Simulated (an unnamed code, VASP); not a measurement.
# Cross-check of TiS2 between VASP and the unnamed code

One calculation is typed for both programs; each brings its own data sets. How far apart do they land? The cell is taken from a series of runs on this material, whose earlier steps may have relaxed, scaled, displaced or heated it; both programs get it as it stands.

Calculated with the unnamed code; plane waves, with VASP 6.6.1 beside it; PBEsol with D3(BJ).

## Step 1: The starting structure

Symmetry: P-3m1, No. 164, trigonal system. The conventional cell has a = 3.261 Å, b = 3.261 Å, c = 5.244 Å, α = 90.00°, β = 90.00°, γ = 120.00°. S has 3 Ti at 2.37 Å nearest. Nearest to Ti lie 6 S at 2.37 Å. Farther neighbours and most contacts between anions are not listed.

## Step 2: VASP: zone-centre phonons, PBEsol with D3(BJ)

Second derivatives magnify differences that forces hide, and they need a tight electronic threshold.

Lines of VASP's logs that name or quote its potential files are left out.

Contents of INCAR:

```
SYSTEM = TiS2
PREC = Accurate
ENCUT = 500
EDIFF = 1E-08
NELM = 120
ISMEAR = 1
SIGMA = 0.2
LREAL = .FALSE.
ALGO = Normal
GGA = PS
IVDW = 12
NBANDS = 18
LASPH = .TRUE.
LORBIT = 11
LWAVE = .FALSE.
LCHARG = .FALSE.
ISIF = 2
IBRION = 6
NFREE = 2
POTIM = 0.015
NSW = 1
GGA_COMPAT = .FALSE.
KPAR = 2
```

Contents of POSCAR:

```
TiS2
1.0
    3.2613136047      0.0000000000      0.0000000000
   -1.6306568024      2.8243804314      0.0000000000
    0.0000000000      0.0000000000      5.2444116444
S Ti
2 1
Direct
    0.3333333333      0.6666666667      0.2749445561
    0.6666666667      0.3333333333      0.7250554439
    0.0000000000      0.0000000000      0.0000000000
```

Contents of KPOINTS:

```
Automatic mesh
0
Gamma
15 15 8
0 0 0
```

The projector-augmented-wave data sets are S and Ti_sv (PBE family, release 64).

Run with:

```
$ mpirun -np 2 vasp_std
```

Numbers of over 12 decimals in the logs are rounded to 6 here.

Log:

```text
[banner, memory and clock lines left out]
running    2 mpi-ranks, on    1 nodes
 distrk:  each k-point on    1 cores,    2 groups
 distr:  one band on    1 cores,    1 groups

 POSCAR found type information on POSCAR S Ti
 POSCAR found :  2 types and       3 ions
|                                                                             |
|               ----> ADVICE to this user running VASP <----                  |
|                                                                             |
|     You enforced a specific xc type in the INCAR file but a different       |
|     [... a line on the potential file left out ...]
|     I HOPE YOU KNOW WHAT YOU ARE DOING!                                     |
|                                                                             |

 LDA part: xc-table for (Slater+PW92), standard interpolation
 POSCAR, INCAR and KPOINTS ok, starting setup
 FFT: planning ... GRIDC
 FFT: planning ... GRID_SOFT
 FFT: planning ... GRID
 WAVECAR not read
 entering main loop
       N       E                     dE             d eps       ncg     rms          rms(c)
DAV:   1     0.207362769507E+03    0.20736E+03   -0.11623E+04  6912   0.135E+03
DAV:   2    -0.309876511198E+01   -0.21046E+03   -0.20487E+03  7204   0.357E+02
DAV:   3    -0.233229074801E+02   -0.20224E+02   -0.19667E+02  9794   0.103E+02
DAV:   4    -0.240866741940E+02   -0.76377E+00   -0.76209E+00  9114   0.187E+01
DAV:   5    -0.241101013363E+02   -0.23427E-01   -0.23420E-01 10048   0.313E+00    0.162E+01
DAV:   6    -0.219956295440E+02    0.21145E+01   -0.27402E+01  8486   0.454E+01    0.998E+00
DAV:   7    -0.212300991998E+02    0.76553E+00   -0.13631E+01  8868   0.278E+01    0.612E+00
DAV:   8    -0.210487988995E+02    0.18130E+00   -0.21575E+00  8394   0.124E+01    0.212E+00
DAV:   9    -0.210219224665E+02    0.26876E-01   -0.24759E-01  8654   0.428E+00    0.653E-01
DAV:  10    -0.210224541954E+02   -0.53173E-03   -0.12964E-02  8118   0.950E-01    0.257E-01
DAV:  11    -0.210228366086E+02   -0.38241E-03   -0.30368E-03  9234   0.422E-01    0.230E-01
DAV:  12    -0.210223530320E+02    0.48358E-03   -0.13597E-03  9218   0.276E-01    0.829E-02
DAV:  13    -0.210223226544E+02    0.30378E-04   -0.26543E-04  8840   0.128E-01    0.244E-02
DAV:  14    -0.210223199955E+02    0.26589E-05   -0.20387E-05  7598   0.307E-02    0.914E-03
DAV:  15    -0.210223201526E+02   -0.15713E-06   -0.91428E-07  9502   0.649E-03    0.264E-03
DAV:  16    -0.210223203089E+02   -0.15629E-06   -0.10814E-07  7898   0.306E-03    0.108E-03
DAV:  17    -0.210223203137E+02   -0.47617E-08   -0.37024E-08  6194   0.146E-03
   1 F= -.22213993E+02 E0= -.22214033E+02  d E =0.121360E-03
[... from here on, the cycles between the ionic steps are left out ...]
   2 F= -.22213424E+02 E0= -.22213466E+02  d E =0.123913E-03
   3 F= -.22213424E+02 E0= -.22213466E+02  d E =0.123898E-03
   4 F= -.22212672E+02 E0= -.22212697E+02  d E =0.763957E-04
   5 F= -.22212533E+02 E0= -.22212596E+02  d E =0.189340E-03
   6 F= -.22213443E+02 E0= -.22213490E+02  d E =0.138591E-03
   7 F= -.22213443E+02 E0= -.22213490E+02  d E =0.138632E-03
   8 F= -.22211988E+02 E0= -.22212039E+02  d E =0.154028E-03
 Finite differences progress:
  Degree of freedom:   4/  4
  Displacement:        1/  2
  Total:               7/  8
 bond charge predicted
       N       E                     dE             d eps       ncg     rms          rms(c)
DAV:   1    -0.209926457653E+02    0.27670E-01   -0.25357E+00  8878   0.369E+01    0.452E-01
DAV:   2    -0.210202052062E+02   -0.27559E-01   -0.30530E-01  6914   0.462E+00    0.203E-01
DAV:   3    -0.210203830483E+02   -0.17784E-03   -0.56101E-03  8986   0.672E-01    0.121E-01
DAV:   4    -0.210203502741E+02    0.32774E-04   -0.12417E-03  8826   0.285E-01    0.810E-02
DAV:   5    -0.210203148826E+02    0.35392E-04   -0.29567E-04  8956   0.143E-01    0.339E-02
DAV:   6    -0.210203163966E+02   -0.15140E-05   -0.17324E-05  8582   0.342E-02    0.214E-02
DAV:   7    -0.210203162273E+02    0.16935E-06   -0.26025E-06  8462   0.125E-02    0.652E-03
DAV:   8    -0.210203162305E+02   -0.32683E-08   -0.69409E-07  8688   0.623E-03    0.142E-03
DAV:   9    -0.210203162091E+02    0.21468E-07   -0.12749E-07  8020   0.278E-03    0.162E-03
DAV:  10    -0.210203162064E+02    0.26866E-08   -0.73976E-09  4278   0.598E-04
   9 F= -.22211988E+02 E0= -.22212039E+02  d E =0.154040E-03
 Finite differences progress:
  Degree of freedom:   4/  4
  Displacement:        2/  2
  Total:               8/  8
```

OUTCAR, selected parts (step 2):

```text
ion  position               nearest neighbor table
   1  0.333  0.667  0.275-   3 2.37   3 2.37   3 2.37
   2  0.667  0.333  0.725-   3 2.37   3 2.37   3 2.37
   3  0.000  0.000  0.000-   1 2.37   2 2.37   2 2.37   1 2.37   2 2.37   1 2.37

  LATTYP: Found a hexagonal cell.
 ALAT       =     3.2613136047
 C/A-ratio  =     1.6080672637

 Subroutine GETGRP returns: Found 12 space group operations
 (whereof 12 operations were pure point group operations)

The static configuration has the point symmetry D_3d.

 Found    192 irreducible k-points:

   k-points           NKPTS =    192   k-points in BZ     NKDIM =    192   number of bands    NBANDS=     18

   dimension x,y,z NGX =    24 NGY =   24 NGZ =   40
   dimension x,y,z NGXF=    48 NGYF=   48 NGZF=   80

   ENCUT  =  500.0 eV  36.75 Ry    6.06 a.u.   5.95  5.95  9.56*2*pi/ulx,y,z

   NELECT =      24.0000    total number of electrons

 k-points in reciprocal lattice and weights: Automatic mesh
   0.00000000  0.00000000  0.00000000       0.001
   0.06666667  0.00000000  0.00000000       0.003
   0.13333333  0.00000000  0.00000000       0.003
   0.20000000 -0.00000000  0.00000000       0.003
   0.26666667  0.00000000  0.00000000       0.003
   0.33333333  0.00000000  0.00000000       0.003
   0.40000000  0.00000000  0.00000000       0.003
   0.46666667 -0.00000000  0.00000000       0.003
   0.06666667  0.06666667  0.00000000       0.003
[...]
0.33333333  0.26666667  0.50000000       0.007
   0.33333333  0.33333333  0.50000000       0.001

 Edisp (eV)   -1.19167

 average (electrostatic) potential at core
       1 -83.9223       2 -83.9696       3 -73.5731

 E-fermi :   7.4324

 k-point     1 :       0.0000    0.0000    0.0000
  band No.  band energies     occupation
    ...
      5      -7.2196      2.00000
      6      -4.6993      2.00000
      7       1.0330      2.00000
      8       4.7011      2.00000
      9       4.7011      2.00000
     10       7.8734     -0.00781
     11       7.8734     -0.00781
     12       8.0827     -0.00004
     13       8.1292     -0.00001
     14       8.1292     -0.00001
    ...

 k-point     2 :       0.0667    0.0000    0.0000
  band No.  band energies     occupation
    ...
      7       1.1099      2.00000
      8       4.5847      2.00000
      9       4.7208      2.00000
     10       7.2272      2.05524
     11       7.4632      0.74300
     12       7.9852     -0.00066
     13       8.1906     -0.00000
     14       8.4910     -0.00000
     15       8.5220     -0.00000
     16      10.9236     -0.00000
    ...

 k-point     3 :       0.1333    0.0000    0.0000
  band No.  band energies     occupation
    ...
      7       1.3352      2.00000
      8       4.2868      2.00000
      9       4.7724      2.00000
     10       6.2110      2.00000
     11       6.9612      2.00430
     12       7.6280     -0.04530
     13       8.0981     -0.00003
     14       8.8174     -0.00000
     15       8.8382     -0.00000
     16      11.0321     -0.00000
    ...

 Edisp (eV)   -1.19167

  Total       0.80113     0.80113     0.83228    -0.00000     0.00000    -0.00000
  in kB      26.57069    26.57069    27.60374    -0.00000     0.00000    -0.00000
  external pressure =       26.92 kB  Pullay stress =        0.00 kB

  energy-cutoff  :      500.00
  volume of cell :       48.31
      direct lattice vectors                 reciprocal lattice vectors
     3.261313605  0.000000000  0.000000000     0.306624913  0.177029976  0.000000000
    -1.630656802  2.824380431  0.000000000     0.000000000  0.354059952  0.000000000
     0.000000000  0.000000000  5.244411644     0.000000000  0.000000000  0.190679159

 POSITION                                       TOTAL-FORCE (eV/Angst)
 -----------------------------------------------------------------------------------
     -0.00000      1.88292      1.44192        -0.000000     -0.000000     -0.128449
      1.63066      0.94146      3.80249        -0.000000     -0.000000     -0.139136
      0.00000      0.00000     -0.01500         0.000000      0.000000      0.267586
 -----------------------------------------------------------------------------------
    total drift:                                0.000001      0.000000     -0.000232

  FREE ENERGIE OF THE ION-ELECTRON SYSTEM (eV)
  ---------------------------------------------------
  free  energy   TOTEN  =       -22.2119875481 eV

  energy  without entropy=      -22.2121415882  energy(sigma->0) =      -22.21203889

 Eigenvectors and eigenvalues of the dynamical matrix
 ----------------------------------------------------

   1 f  =   12.612782 THz    79.248444 2PiTHz  420.717106 cm-1    52.162250 meV
             X         Y         Z           dx          dy          dz
     -0.000000  1.882920  1.441922     0.000000    0.000000    0.462400
      1.630657  0.941460  3.802489     0.000000    0.000000    0.462400
      0.000000  0.000000  0.000000    -0.000000   -0.000000   -0.756553

   2 f  =   10.970737 THz    68.931172 2PiTHz  365.944386 cm-1    45.371301 meV
             X         Y         Z           dx          dy          dz
     -0.000000  1.882920  1.441922    -0.000000   -0.000000   -0.707107
      1.630657  0.941460  3.802489     0.000000    0.000000    0.707107
      0.000000  0.000000  0.000000     0.000000    0.000000    0.000000

   3 f  =    7.638518 THz    47.994226 2PiTHz  254.793543 cm-1    31.590359 meV
             X         Y         Z           dx          dy          dz
     -0.000000  1.882920  1.441922     0.386421   -0.592182    0.000000
      1.630657  0.941460  3.802489    -0.386421    0.592182   -0.000000
      0.000000  0.000000  0.000000    -0.000000    0.000000   -0.000000

   4 f  =    7.638518 THz    47.994226 2PiTHz  254.793543 cm-1    31.590359 meV
             X         Y         Z           dx          dy          dz
     -0.000000  1.882920  1.441922    -0.592182   -0.386421    0.000000
      1.630657  0.941460  3.802489     0.592182    0.386421   -0.000000
      0.000000  0.000000  0.000000    -0.000000    0.000000   -0.000000

   5 f  =    6.611077 THz    41.538625 2PiTHz  220.521808 cm-1    27.341207 meV
             X         Y         Z           dx          dy          dz
     -0.000000  1.882920  1.441922     0.252741   -0.387323   -0.000000
      1.630657  0.941460  3.802489     0.252741   -0.387323   -0.000000
      0.000000  0.000000  0.000000    -0.413380    0.633500   -0.000000

   6 f  =    6.611077 THz    41.538625 2PiTHz  220.521808 cm-1    27.341207 meV
             X         Y         Z           dx          dy          dz
     -0.000000  1.882920  1.441922     0.387323    0.252741   -0.000000
      1.630657  0.941460  3.802489     0.387323    0.252741    0.000000
      0.000000  0.000000  0.000000    -0.633500   -0.413380    0.000000

   7 f/i=    0.002201 THz     0.013827 2PiTHz    0.073408 cm-1     0.009101 meV
             X         Y         Z           dx          dy          dz
     -0.000000  1.882920  1.441922    -0.000000    0.000000   -0.534964
      1.630657  0.941460  3.802489    -0.000000    0.000000   -0.534964
      0.000000  0.000000  0.000000    -0.000000    0.000000   -0.653932

   8 f/i=    0.002273 THz     0.014281 2PiTHz    0.075817 cm-1     0.009400 meV
             X         Y         Z           dx          dy          dz
     -0.000000  1.882920  1.441922    -0.534114    0.028730    0.000000
      1.630657  0.941460  3.802489    -0.534114    0.028730    0.000000
      0.000000  0.000000  0.000000    -0.653116    0.035132    0.000000

   9 f/i=    0.002273 THz     0.014281 2PiTHz    0.075817 cm-1     0.009400 meV
             X         Y         Z           dx          dy          dz
     -0.000000  1.882920  1.441922     0.028730    0.534114    0.000000
      1.630657  0.941460  3.802489     0.028730    0.534114    0.000000
      0.000000  0.000000  0.000000     0.035132    0.653116    0.000000

 ELASTIC MODULI CONTR FROM IONIC RELAXATION (kBar)
 Direction    XX          YY          ZZ          XY          YZ          ZX
 --------------------------------------------------------------------------------
 XX        -465.7356   -298.7885   -635.5282      0.0000    252.3059     -0.0000
 YY        -298.7885   -465.7356   -635.5282      0.0000   -252.3059      0.0000
 ZZ        -635.5282   -635.5282  -1056.5949      0.0000     -0.0000     -0.0000
 XY           0.0000      0.0000      0.0000    -83.4735      0.0000    252.3058
 YZ         252.3059   -252.3059     -0.0000      0.0000   -762.6161      0.0000
 ZX          -0.0000      0.0000     -0.0000    252.3058      0.0000   -762.6158
 --------------------------------------------------------------------------------

 total charge
# of ion       s       p       d       tot
------------------------------------------
    1        1.355   2.361   0.000   3.716
    2        1.355   2.361   0.000   3.716
    3        2.201   6.224   1.927  10.352
--------------------------------------------------
tot          4.911  10.947   1.927  17.785

[... 3 further parts left out ...]
```

Levels, forces or a CONTCAR printed for this step are those of its last displaced cell, not of the structure at rest.

(Part 1 of 2 ends here.)

[Lines on the potential files, build, host, timing and source positions are cut from VASP's logs without a mark.]

[Logs are printed without paths, hosts, clocks, repeated set-up lines and the standing remarks that a program may print on its own settings, such as how far it seeks lower states.]

[Hosts, paths, dates, database ids (printed as entryN), source tags and the programs' standing remarks are cut or masked in the printed files.]

[VASP runs that did not converge can be left out without a line of their own.]
